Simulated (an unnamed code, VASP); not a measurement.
## YbB6 in two plane-wave programs

Aim: how closely do two programs agree when they are given the same cell, functional and k mesh? Other levels of theory on this material are compared in a session of their own.

Program: the unnamed code. Level of theory: plane waves, with VASP 6.6.1 beside it; band structure at r2SCAN. Results are calculated unless marked as measured.

### Step 1. The structure

Symmetry: Pm-3m, No. 221, cubic system. The conventional cell has a = 4.128 Å, b = 4.128 Å, c = 4.128 Å, α = 90.00°, β = 90.00°, γ = 90.00°. Yb has 24 B at 3.04 Å nearest. Nearest to B lie 6 B at 1.66 to 2.47 Å and 4 Yb at 3.04 Å. Farther neighbours are not listed.

Coordinates:

```cif
data_structure
_symmetry_space_group_name_H-M 'Pm-3m'
_symmetry_Int_Tables_number 221
_cell_length_a 4.1284
_cell_length_b 4.1284
_cell_length_c 4.1284
_cell_angle_alpha 90.000
_cell_angle_beta 90.000
_cell_angle_gamma 90.000
_cell_volume 70.36
loop_
_atom_site_label
_atom_site_type_symbol
_atom_site_symmetry_multiplicity
_atom_site_Wyckoff_symbol
_atom_site_fract_x
_atom_site_fract_y
_atom_site_fract_z
_atom_site_occupancy
Yb1 Yb 1 a 0.00000 0.00000 0.00000 1
B1 B 6 f 0.79856 0.50000 0.50000 1
```

### Step 2. VASP: band structure, r2SCAN

A single point gives forces, pressure and levels at one fixed geometry, so differences don't come from the geometry; what else differs is listed under the comparison.

Lines of VASP's logs that name or quote its potential files are left out.

File INCAR:

```
SYSTEM = YbB6
PREC = Accurate
ENCUT = 450
EDIFF = 1E-06
NELM = 150
ISMEAR = 0
SIGMA = 0.02
LREAL = .FALSE.
ALGO = Normal
METAGGA = R2SCAN
LASPH = .TRUE.
NBANDS = 43
ISPIN = 2
MAGMOM = 1 0 0 0 0 0 0
LMAXMIX = 6
AMIX = 0.2
BMIX = 1E-04
AMIX_MAG = 0.8
BMIX_MAG = 1E-04
LORBIT = 11
LWAVE = .FALSE.
LCHARG = .FALSE.
KPAR = 8
```

File POSCAR:

```
YbB6
1.0
    4.1283710000      0.0000000000      0.0000000000
    0.0000000000      4.1283710000      0.0000000000
    0.0000000000      0.0000000000      4.1283710000
Yb B
1 6
Direct
    0.0000000000      0.0000000000      0.0000000000
    0.7985550000      0.5000000000      0.5000000000
    0.2014450000      0.5000000000      0.5000000000
    0.5000000000      0.5000000000      0.7985550000
    0.5000000000      0.5000000000      0.2014450000
    0.5000000000      0.2014450000      0.5000000000
    0.5000000000      0.7985550000      0.5000000000
```

File KPOINTS:

```
Automatic mesh
0
Gamma
4 4 4
0 0 0
```

File KPOINTS_OPT:

```
Line mode
12
Line-mode
Reciprocal
  0.00000000   0.00000000   0.00000000 GAMMA
  0.00000000   0.50000000   0.00000000 X

  0.00000000   0.50000000   0.00000000 X
  0.50000000   0.50000000   0.00000000 M

  0.50000000   0.50000000   0.00000000 M
  0.00000000   0.00000000   0.00000000 GAMMA

  0.00000000   0.00000000   0.00000000 GAMMA
  0.50000000   0.50000000   0.50000000 R

  0.50000000   0.50000000   0.50000000 R
  0.00000000   0.50000000   0.00000000 X

  0.50000000   0.50000000   0.00000000 M
  0.50000000   0.50000000   0.50000000 R
```

PAW data sets: Yb and B (PBE family, release 64).

Command:

```console
mpirun -np 8 vasp_std
```

Numbers of over 12 decimals in the logs are rounded to 6 here.

What it wrote:

```text
[banner, memory and clock lines left out]
running    8 mpi-ranks, on    1 nodes
 distrk:  each k-point on    1 cores,    8 groups
 distr:  one band on    1 cores,    1 groups

 POSCAR found type information on POSCAR YbB
 POSCAR found :  2 types and       7 ions
|                                                                             |
|           W    W    AA    RRRRR   N    N  II  N    N   GGGG   !!!           |
|           W    W   A  A   R    R  NN   N  II  NN   N  G    G  !!!           |
|           W    W  A    A  R    R  N N  N  II  N N  N  G       !!!           |
|           W WW W  AAAAAA  RRRRR   N  N N  II  N  N N  G  GGG   !            |
|           WW  WW  A    A  R   R   N   NN  II  N   NN  G    G                |
|           W    W  A    A  R    R  N    N  II  N    N   GGGG   !!!           |
|                                                                             |
|     For optimal performance we recommend to set                             |
|       NCORE = 2 up to number-of-cores-per-socket                            |
|     NCORE specifies how many cores store one orbital (NPAR=cpu/NCORE).      |
|     This setting can greatly improve the performance of VASP for DFT.       |
|     The default, NCORE=1 might be grossly inefficient on modern             |
|     multi-core architectures or massively parallel machines. Do your        |
|     Unfortunately you need to use the default for GW and RPA                |
|     calculations (for HF NCORE is supported but not extensively tested      |
|     yet).                                                                   |
|                                                                             |

|                                                                             |
|               ----> ADVICE to this user running VASP <----                  |
|                                                                             |
|     You enforced a specific xc type in the INCAR file but a different       |
|     [... a line on the potential file left out ...]
|     I HOPE YOU KNOW WHAT YOU ARE DOING!                                     |
|                                                                             |

 LDA part: xc-table for (None), standard interpolation
 POSCAR, INCAR and KPOINTS ok, starting setup
 FFT: planning ... GRIDC
 FFT: planning ... GRID_SOFT
 FFT: planning ... GRID
 WAVECAR not read
 entering main loop
       N       E                     dE             d eps       ncg     rms          rms(c)
DAV:   1     0.192641041249E+03    0.19264E+03   -0.13384E+04  2776   0.497E+03
DAV:   2    -0.633899923642E+02   -0.25603E+03   -0.23349E+03  2669   0.766E+02
DAV:   3    -0.903631549692E+02   -0.26973E+02   -0.25750E+02  2422   0.112E+02
DAV:   4    -0.938761691149E+02   -0.35130E+01   -0.34047E+01  3120   0.298E+01
DAV:   5    -0.950840982724E+02   -0.12079E+01   -0.11642E+01  3104   0.107E+01    0.314E+01
DAV:   6    -0.932420600346E+02    0.18420E+01   -0.64576E+01  2274   0.269E+02    0.258E+02
DAV:   7    -0.926400407322E+02    0.60202E+00   -0.37715E+00  2280   0.129E+01    0.251E+02
DAV:   8    -0.915471970260E+02    0.10928E+01   -0.33786E-01  2984   0.121E+01    0.215E+02
DAV:   9    -0.844115497083E+02    0.71356E+01   -0.10313E+01  2679   0.108E+02    0.520E+01
DAV:  10    -0.833212558410E+02    0.10903E+01   -0.63617E+00  3058   0.846E+01    0.350E+01
DAV:  11    -0.832225745871E+02    0.98681E-01   -0.60057E-01  2922   0.749E+00    0.293E+01
DAV:  12    -0.830601776688E+02    0.16240E+00   -0.20295E-01  2868   0.701E+00    0.210E+01
DAV:  13    -0.830249686055E+02    0.35209E-01   -0.11273E-01  2930   0.641E+00    0.180E+01
DAV:  14    -0.831543333306E+02   -0.12936E+00   -0.16224E-01  2746   0.114E+01    0.161E+01
[...]
DAV:  27    -0.830061563284E+02   -0.27860E-04   -0.11358E-04  2869   0.214E-01    0.504E-01
DAV:  28    -0.830061586950E+02   -0.23666E-05   -0.25374E-05  2638   0.292E-02    0.107E-01
DAV:  29    -0.830061553484E+02    0.33466E-05   -0.14227E-06  1786   0.167E-02    0.108E-01
DAV:  30    -0.830061449129E+02    0.10436E-04   -0.10427E-06  1247   0.280E-02    0.803E-02
DAV:  31    -0.830061414675E+02    0.34454E-05   -0.62770E-06  2298   0.500E-02    0.944E-02
DAV:  32    -0.830061437697E+02   -0.23023E-05   -0.42272E-07  1480   0.114E-02    0.400E-02
DAV:  33    -0.830061458169E+02   -0.20472E-05   -0.12777E-07  1002   0.569E-03    0.104E-02
DAV:  34    -0.830061462662E+02   -0.44922E-06   -0.91292E-08  1001   0.418E-03
   1 F= -.83006146E+02 E0= -.83006146E+02  d E =-.478983E-13  mag=     0.0000
 Start KPOINTS_OPT (optional k-point list driver)
k-point batch [1-10\72]
       N       E                     dE             ncg
DAV:   1     0.101832718977E+04   -0.25823E+04     2764
DAV:   2    -0.150878071267E+04   -0.25271E+04     2641
DAV:   3    -0.180541163693E+04   -0.29663E+03     2389
DAV:   4    -0.184522031351E+04   -0.39809E+02     3029
DAV:   5    -0.186084849381E+04   -0.15628E+02     3128
DAV:   6    -0.186133363727E+04   -0.48514E+00     2712
DAV:   7    -0.186136982563E+04   -0.36188E-01     2936
DAV:   8    -0.186137055017E+04   -0.72454E-03     2720
DAV:   9    -0.186137059623E+04   -0.46062E-04     2848
DAV:  10    -0.186137059762E+04   -0.13834E-05     1776
DAV:  11    -0.186137059774E+04   -0.12222E-06     1504
[...]
k-point batch [71-72\72]
       N       E                     dE             ncg
DAV:   1     0.113617695744E+05   -0.28077E+04      544
DAV:   2     0.108111494409E+05   -0.55062E+03      548
DAV:   3     0.107452897070E+05   -0.65860E+02      463
DAV:   4     0.107345648477E+05   -0.10725E+02      616
DAV:   5     0.107327338934E+05   -0.18310E+01      608
DAV:   6     0.107326362445E+05   -0.97649E-01      536
DAV:   7     0.107326282455E+05   -0.79990E-02      600
DAV:   8     0.107326281429E+05   -0.10257E-03      504
DAV:   9     0.107326281348E+05   -0.81570E-05      592
DAV:  10     0.107326281346E+05   -0.16706E-06      360
```

OUTCAR, selected parts (step 2):

```text
ion  position               nearest neighbor table
   1  0.000  0.000  0.000-
   2  0.799  0.500  0.500-   3 1.66   4 1.74   5 1.74   6 1.74   7 1.74
   3  0.201  0.500  0.500-   2 1.66   4 1.74   5 1.74   6 1.74   7 1.74
   4  0.500  0.500  0.799-   5 1.66   3 1.74   2 1.74   6 1.74   7 1.74
   5  0.500  0.500  0.201-   4 1.66   3 1.74   2 1.74   6 1.74   7 1.74
   6  0.500  0.201  0.500-   7 1.66   3 1.74   4 1.74   5 1.74   2 1.74
   7  0.500  0.799  0.500-   6 1.66   3 1.74   4 1.74   5 1.74   2 1.74

  LATTYP: Found a simple cubic cell.
 ALAT       =     4.1283710000

 Subroutine GETGRP returns: Found 48 space group operations
 (whereof 48 operations were pure point group operations)

The static configuration has the point symmetry O_h .

 Found     10 irreducible k-points:

   k-points           NKPTS =     10   k-points in BZ     NKDIM =     10   number of bands    NBANDS=     43

   dimension x,y,z NGX =    30 NGY =   30 NGZ =   30
   dimension x,y,z NGXF=    60 NGYF=   60 NGZF=   60

   ENCUT  =  450.0 eV  33.07 Ry    5.75 a.u.   7.14  7.14  7.14*2*pi/ulx,y,z

   NELECT =      42.0000    total number of electrons

 k-points in reciprocal lattice and weights: Automatic mesh
   0.00000000  0.00000000  0.00000000       0.016
   0.25000000  0.00000000  0.00000000       0.094
   0.50000000  0.00000000  0.00000000       0.047
   0.25000000  0.25000000  0.00000000       0.188
   0.50000000  0.25000000  0.00000000       0.188
   0.50000000  0.50000000  0.00000000       0.047
   0.25000000  0.25000000  0.25000000       0.125
   0.50000000  0.25000000  0.25000000       0.188
   0.50000000  0.50000000  0.25000000       0.094
   0.50000000  0.50000000  0.50000000       0.016

 average (electrostatic) potential at core
       1 -38.3962       2 -28.4372       3 -28.4372       4 -28.4372       5 -28.4372
       6 -28.4372       7 -28.4372

 E-fermi :   4.8589

 spin component 1
 k-point     1 :       0.0000    0.0000    0.0000
  band No.  band energies     occupation
    ...
     17       4.4763      1.00000
     18       4.6025      1.00000
     19       4.6549      1.00000
     20       4.6549      1.00000
     21       4.6549      1.00000
     22       7.2588      0.00000
     23       7.2588      0.00000
     24       7.2588      0.00000
     25       8.1859      0.00000
     26       8.1859      0.00000
    ...

 k-point     2 :       0.2500    0.0000    0.0000
  band No.  band energies     occupation
    ...
     17       4.6004      1.00000
     18       4.6252      1.00000
     19       4.6931      1.00000
     20       4.6931      1.00000
     21       4.7476      1.00000
     22       5.2118      0.00000
     23       8.1097      0.00000
     24       8.1097      0.00000
     25       8.4854      0.00000
     26       9.2447      0.00000
    ...

 k-point     3 :       0.5000    0.0000    0.0000
  band No.  band energies     occupation
    ...
     17       4.6281      1.00000
     18       4.6281      1.00000
     19       4.6746      1.00000
     20       4.7061      1.00000
     21       4.7061      1.00000
     22       4.9551      0.00000
     23       7.8069      0.00000
     24       7.8069      0.00000
     25       8.0448      0.00000
     26       9.0897      0.00000
    ...

 k-point     4 :       0.2500    0.2500    0.0000
  band No.  band energies     occupation
    ...
     17       4.6338      1.00000
     18       4.6371      1.00000
     19       4.6386      1.00000
     20       4.6679      1.00000
     21       4.7287      1.00000
     22       6.4047      0.00000
     23       6.6464      0.00000
     24       8.9940      0.00000
     25       9.3455      0.00000
     26      10.0280      0.00000
    ...

 k-point     5 :       0.5000    0.2500    0.0000
  band No.  band energies     occupation
    ...
     17       4.6292      1.00000
     18       4.6419      1.00000
     19       4.6626      1.00000
     20       4.6662      1.00000
     21       4.6840      1.00000
     22       5.6581      0.00000
     23       7.6653      0.00000
     24       9.5063      0.00000
     25      10.0403      0.00000
     26      10.0436      0.00000
    ...

 k-point     6 :       0.5000    0.5000    0.0000
  band No.  band energies     occupation
    ...
     17       4.6279      1.00000
     18       4.6412      1.00000
     19       4.6492      1.00000
     20       4.6679      1.00000
     21       4.6679      1.00000
     22       7.6018      0.00000
     23       7.6018      0.00000
     24       9.3271      0.00000
     25       9.5911      0.00000
     26       9.7998      0.00000
    ...

  Total       -0.9477104     -0.9477104     -0.9477104      0.0000000     -0.0000000      0.0000000
  in kB      -21.5799324    -21.5799324    -21.5799324      0.0000000     -0.0000000      0.0000000
  external PRESSURE =     -21.5799324 kB  Pullay stress =       0.0000000 kB

  energy-cutoff  :      450.00
  volume of cell :       70.36
      direct lattice vectors                 reciprocal lattice vectors
     4.128371000  0.000000000  0.000000000     0.242226292  0.000000000  0.000000000
     0.000000000  4.128371000  0.000000000     0.000000000  0.242226292  0.000000000
     0.000000000  0.000000000  4.128371000     0.000000000  0.000000000  0.242226292

 POSITION                                       TOTAL-FORCE (eV/Angst)
 -----------------------------------------------------------------------------------
      0.00000      0.00000      0.00000        -0.000000      0.000000      0.000000
      3.29673      2.06419      2.06419         0.224294      0.000000      0.000000
      0.83164      2.06419      2.06419        -0.224294     -0.000000      0.000000
      2.06419      2.06419      3.29673         0.000000     -0.000000      0.224294
      2.06419      2.06419      0.83164        -0.000000     -0.000000     -0.224294
      2.06419      0.83164      2.06419        -0.000000     -0.224294     -0.000000
      2.06419      3.29673      2.06419         0.000000      0.224294      0.000000
 -----------------------------------------------------------------------------------
    total drift:                               -0.000000      0.000000     -0.000000

  FREE ENERGIE OF THE ION-ELECTRON SYSTEM (eV)
  ---------------------------------------------------
  free  energy   TOTEN  =       -83.0061462662 eV

  energy  without entropy=      -83.0061462662  energy(sigma->0) =      -83.00614627

 total charge
# of ion       s       p       d       f       tot
--------------------------------------------------
    1        2.059   5.929   0.243  13.651  21.882
    2        0.711   1.378   0.000   0.000   2.088
    3        0.711   1.378   0.000   0.000   2.088
    4        0.711   1.378   0.000   0.000   2.088
    5        0.711   1.378   0.000   0.000   2.088
    6        0.711   1.378   0.000   0.000   2.088
    7        0.711   1.378   0.000   0.000   2.088
--------------------------------------------------
tot          6.324  14.195   0.243  13.651  34.413

 magnetization (x)
# of ion       s       p       d       f       tot
--------------------------------------------------
    1        0.000  -0.000   0.000   0.000   0.000
    2       -0.000  -0.000   0.000   0.000  -0.000
    3       -0.000  -0.000   0.000   0.000  -0.000
    4       -0.000  -0.000   0.000   0.000  -0.000
    5       -0.000  -0.000   0.000   0.000  -0.000
    6       -0.000  -0.000   0.000   0.000  -0.000
    7       -0.000  -0.000   0.000   0.000  -0.000
--------------------------------------------------
tot         -0.000  -0.000   0.000   0.000  -0.000

[... 6 further parts left out ...]
```

At this level the cell is under a tension of 2.2 GPa, so at these settings it is away from equilibrium.

[end of part 1 of 2]

[Lines on the potential files, build, host, timing and source positions are cut from VASP's logs without a mark.]

[Logs are printed without paths, hosts, clocks, repeated set-up lines and the standing remarks that a program may print on its own settings, such as how far it seeks lower states.]

[Hosts, paths, dates, database ids (printed as entryN), source tags and the programs' standing remarks are cut or masked in the printed files.]
